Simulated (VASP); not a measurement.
# FeSb (P6_3/mmc) in VASP: further runs

FeSb is run at these levels: PBEsol; tasks: single point.

All numbers are computed with VASP 6.6.1; they aren't measurements. Logs are shortened: lines on timing, memory, paths and dates and some standing lists are left out, and cuts for length are marked.

## (1) The cell of the first run

Symmetry: P6_3/mmc, No. 194, hexagonal system. The conventional cell has a = 3.950 Å, b = 3.950 Å, c = 4.943 Å, α = 90.00°, β = 90.00°, γ = 120.00°. Fe (site symmetry -3m) has 2 Fe at 2.47 Å and 6 Sb at 2.59 Å within 3.3 Å. Sb (site symmetry -6m2) has 6 Fe at 2.59 Å and 6 Sb at 3.36 Å within 3.4 Å.

## (2) Single point, PBEsol, collinear spin, ferromagnetic start

File INCAR:

```
PREC = Accurate ; ENCUT = 520
EDIFF = 1E-6 ; ISMEAR = 0
SIGMA = 0.1 ; LREAL = False
LASPH = True ; NELM = 150
ALGO = Normal ; ISIF = 2
LWAVE = False ; LCHARG = False
ISPIN = 2 ; MAGMOM = 1.4 1.4 0 0
LORBIT = 11 ; LMAXMIX = 4
GGA = PS ; NBANDS = 25
```

File KPOINTS:

```
regular mesh
0
Gamma
  12 12 8
```

File POSCAR:

```
FeSb
1.0
    3.9499613261      0.0000000000      0.0000000000
   -1.9749806630      3.4207668523      0.0000000000
    0.0000000000      0.0000000000      4.9431969948
Fe Sb
2 2
Direct
    0.0000000000      0.0000000000      0.0000000000
    0.0000000000      0.0000000000      0.5000000000
    0.3333333333      0.6666666667      0.2500000000
    0.6666666667      0.3333333333      0.7500000000
```

Potentials or basis: VASP PAW PBE potentials, release 64 (Fe, Sb).

On the command line:

```console
cat potpaw_PBE.64/Fe/POTCAR potpaw_PBE.64/Sb/POTCAR > POTCAR
mpirun -np 1 vasp_std > vasp.out
```

OUTCAR:

```text
PREC = Accurate
   ENCUT = 520
   EDIFF = 1E-6
   ISMEAR = 0
   LREAL = False
   LASPH = True
   NELM = 150
   ISIF = 2
   ISPIN = 2
   LORBIT = 11
   GGA = PS

 ion  position               nearest neighbor table
   1  0.000  0.000  0.000-   2 2.47   2 2.47   4 2.59   3 2.59   3 2.59   4 2.59   4 2.59   3 2.59

   2  0.000  0.000  0.500-   1 2.47   1 2.47   4 2.59   3 2.59   3 2.59   4 2.59   4 2.59   3 2.59

   3  0.333  0.667  0.250-   1 2.59   2 2.59   1 2.59   2 2.59   1 2.59   2 2.59   4 3.36   4 3.36
                             4 3.36   4 3.36   4 3.36   4 3.36
   4  0.667  0.333  0.750-   1 2.59   2 2.59   1 2.59   2 2.59   1 2.59   2 2.59   3 3.36   3 3.36
                             3 3.36   3 3.36   3 3.36   3 3.36

  LATTYP: Found a hexagonal cell.
 ALAT       =     3.9499613261
 C/A-ratio  =     1.2514545300

  Lattice vectors:

 A1 = (   3.9499613261,   0.0000000000,   0.0000000000)
 A2 = (  -1.9749806630,   3.4207668523,   0.0000000000)
 A3 = (   0.0000000000,   0.0000000000,   4.9431969948)

Analysis of symmetry for initial positions (statically):
=====================================================================
 Subroutine PRICEL returns:
 Original cell was already a primitive cell.

 Routine SETGRP: Setting up the symmetry group for a
 hexagonal supercell.

 Subroutine GETGRP returns: Found 24 space group operations
 (whereof 12 operations were pure point group operations)
 out of a pool of 24 trial point group operations.

The static configuration has the point symmetry D_3d.
 The point group associated with its full space group is D_6h.

Analysis of symmetry for dynamics (positions and initial velocities):
=====================================================================
 Subroutine PRICEL returns:
 Original cell was already a primitive cell.

 Routine SETGRP: Setting up the symmetry group for a
 hexagonal supercell.

 Subroutine GETGRP returns: Found 24 space group operations
 (whereof 12 operations were pure point group operations)
 out of a pool of 24 trial point group operations.

The dynamic configuration has the point symmetry D_3d.
 The point group associated with its full space group is D_6h.

Analysis of structural, dynamic, and magnetic symmetry:
=====================================================================
 Subroutine PRICEL returns:
 Original cell was already a primitive cell.
[... 137 lines left out ...]
   LORBIT       =     11    0 simple, 1 ext, 2 COOP (PROOUT), +10 PAW based schemes
   GGA     = PS    functional components
   LHFCALC =     F    Hartree Fock is set to
   AEXX    =    0.0000 exact exchange contribution
   IVDW    =     0    specifies the selected vdW correction
   LEPSILON=     F    determine dielectric tensor
   LRPA    =     F    only Hartree local field effects (RPA)
 spin polarized calculation
 Gauss-broadening in eV      SIGMA  =   0.10
  energy-cutoff  :      520.00
  volume of cell :       66.79
 maximum number of plane-waves:      1825
 NGX is ok and might be reduce to    30
   NGX = 15   NGY = 15   NGZ = 19

 number of electron      25.9999995 magnetization       2.2300529

 Free energy of the ion-electron system (eV)
  ---------------------------------------------------
  ext. energy  EPLUGINS =         0.00000000
  ---------------------------------------------------
  free energy    TOTEN  =       -27.15652798 eV

  energy without entropy =      -27.13792399  energy(sigma->0) =      -27.14722599

 E-fermi :   8.9279     XC(G=0): -11.8251

 val. band max:        8.9228810319   @ k =   0.2500   0.0833   0.3750
 cond. band min:       8.9314302830   @ k =   0.0833   0.0833   0.0000
 fundamental gap:      0.0085492511
 Fermi energy:         8.9278735845

 spin component 1

 k-point     1 :       0.0000    0.0000    0.0000
  band No.  band energies     occupation
      1      -3.9511      1.00000
      2       1.0639      1.00000
      3       3.0005      1.00000
      4       4.9576      1.00000
      5       4.9576      1.00000
      6       5.8632      1.00000
[... 661 lines left out ...]
     24      18.4305      0.00000
     25      21.2037      0.00000

 [... further k-points ...]

 spin component 2

 k-point     1 :       0.0000    0.0000    0.0000
  band No.  band energies     occupation
      1      -3.9692      1.00000
      2       1.0132      1.00000
      3       3.0974      1.00000
      4       5.4348      1.00000
      5       5.4348      1.00000
      6       6.5393      1.00000
[... 661 lines left out ...]
     24      18.5506      0.00000
     25      21.2789      0.00000

 [... further k-points ...]

------------------------ aborting loop because EDIFF is reached ----------------------------------------

  FORCE on cell =-STRESS in cart. coord.  units (eV):
  Direction    XX          YY          ZZ          XY          YZ          ZX
  --------------------------------------------------------------------------------------
  -------------------------------------------------------------------------------------
  Total        0.0224683      0.0224683      0.1027510      0.0000000     -0.0000000      0.0000000
  in kB        0.5389592      0.5389592      2.4647474      0.0000000     -0.0000000      0.0000000
  external PRESSURE =       1.1808886 kB  Pullay stress =       0.0000000 kB

 VOLUME and BASIS-vectors are now :
 -----------------------------------------------------------------------------
  energy-cutoff  :      520.00
  volume of cell :       66.79
      direct lattice vectors                 reciprocal lattice vectors
     3.949961326  0.000000000  0.000000000     0.253167036  0.146166056  0.000000000
    -1.974980663  3.420766852  0.000000000     0.000000000  0.292332112  0.000000000
     0.000000000  0.000000000  4.943196995     0.000000000  0.000000000  0.202298229

 POSITION                                       TOTAL-FORCE (eV/Angst)
 -----------------------------------------------------------------------------------
      0.00000      0.00000      0.00000        -0.000000      0.000000     -0.000000
      0.00000      0.00000      2.47160        -0.000000      0.000000     -0.000000
     -0.00000      2.28051      1.23580         0.000000     -0.000000     -0.000000
      1.97498      1.14026      3.70740        -0.000000      0.000000      0.000000
 -----------------------------------------------------------------------------------
    total drift:                                0.000000      0.000000     -0.000000

  FREE ENERGIE OF THE ION-ELECTRON SYSTEM (eV)
  ---------------------------------------------------
  free  energy   TOTEN  =       -27.1565279840 eV

  energy  without entropy=      -27.1379239921  energy(sigma->0) =      -27.14722599

 total charge

# of ion       s       p       d       tot
------------------------------------------
    1        0.439   0.503   6.476   7.419
    2        0.439   0.503   6.476   7.419
    3        1.111   1.284   0.089   2.484
    4        1.111   1.284   0.089   2.484
--------------------------------------------------
tot          3.099   3.575  13.131  19.806

 magnetization (x)

# of ion       s       p       d       tot
------------------------------------------
    1        0.007   0.002   1.193   1.203
    2        0.007   0.002   1.193   1.203
    3       -0.004  -0.054  -0.003  -0.060
    4       -0.004  -0.054  -0.003  -0.060
--------------------------------------------------
tot          0.008  -0.104   2.382   2.286
```

OSZICAR:

```text
N       E                     dE             d eps       ncg     rms          rms(c)
DAV:   1     0.155582140029E+03    0.15558E+03   -0.10090E+04  9532   0.101E+03
DAV:   2    -0.202349513255E+02   -0.17582E+03   -0.16459E+03  9562   0.236E+02
DAV:   3    -0.289189726512E+02   -0.86840E+01   -0.83731E+01 12249   0.653E+01
DAV:   4    -0.291138551918E+02   -0.19488E+00   -0.19445E+00 10635   0.915E+00
DAV:   5    -0.291200282005E+02   -0.61730E-02   -0.61723E-02 12222   0.181E+00    0.161E+01
DAV:   6    -0.319576449048E+02   -0.28376E+01   -0.24478E+01 11186   0.754E+01    0.197E+01
DAV:   7    -0.272623222341E+02    0.46953E+01   -0.20026E+01 11364   0.584E+01    0.523E+00
DAV:   8    -0.271796961188E+02    0.82626E-01   -0.69889E-01 11055   0.574E+00    0.197E+00
DAV:   9    -0.271551477831E+02    0.24548E-01   -0.72322E-02 12505   0.353E+00    0.818E-01
DAV:  10    -0.271558220825E+02   -0.67430E-03   -0.35485E-03 13015   0.420E-01    0.357E-01
DAV:  11    -0.271565518313E+02   -0.72975E-03   -0.15516E-03 14088   0.506E-01    0.170E-01
DAV:  12    -0.271565278196E+02    0.24012E-04   -0.25929E-04 12705   0.116E-01    0.634E-02
DAV:  13    -0.271565280523E+02   -0.23268E-06   -0.25229E-05 13533   0.494E-02    0.294E-02
DAV:  14    -0.271565279840E+02    0.68266E-07   -0.98284E-06 12055   0.239E-02
   1 F= -.27156528E+02 E0= -.27147226E+02  d E =-.186040E-01  mag=     2.2325
```

Run time: 2.4 min. Hardware: 1 thread of Intel Xeon 6975P-C (Granite Rapids), shared host; peak memory 0.38 GiB.

What came out:

```yaml
Free_energy: -27.1565 eV
Pressure: 0.1 GPa
Net_moment: 2.23 μB per cell
Site_moments: Fe +1.20; Sb -0.06 μB
Valence_electrons_inside_the_program's_atomic_spheres: Fe 7.42; Sb 2.48
```

Levels at points of the mesh, in eV from the Fermi level:
Spin up:
| k point | band 12 | band 13 | band 14 | band 15 | band 16 | band 17 |
| --- | --- | --- | --- | --- | --- | --- |
| (0.00, 0.00, 0.00) | -0.68 | 0.85 | 0.85 | 1.30 | 3.13 | 3.38 |
| (0.50, 0.00, 0.00) | -1.07 | -0.84 | -0.72 | -0.65 | 0.51 | 2.45 |
| (0.00, 0.00, 0.50) | -1.76 | 0.93 | 0.93 | 2.85 | 2.85 | 2.85 |
| (0.50, 0.00, 0.50) | -1.28 | -1.25 | -1.25 | 0.79 | 0.79 | 2.60 |
Spin down:
```tsv
k point	band 8	band 9	band 10	band 11	band 12	band 13	band 14	band 15	band 16	band 17
(0.00, 0.00, 0.00)	-1.37	-0.54	-0.54	0.85	0.85	0.88	0.88	2.19	3.09	3.93
(0.50, 0.00, 0.00)	-2.55	-2.42	-0.92	-0.59	-0.12	0.01	0.76	0.86	1.50	3.12
(0.00, 0.00, 0.50)	-1.86	-0.59	-0.59	-0.59	-0.59	1.10	1.10	3.33	3.33	3.33
(0.50, 0.00, 0.50)	-1.88	-0.60	-0.60	-0.28	-0.28	-0.17	-0.17	1.59	1.59	3.10
```

Caveat: the PAW data sets were made with another functional, which shifts forces and pressure a little; spin-orbit coupling is left out, which moves the levels of the heavy elements; only a ferromagnetic start was run, and an antiferromagnetic order may lie lower in energy.

(Continued in part 2 of 2.)
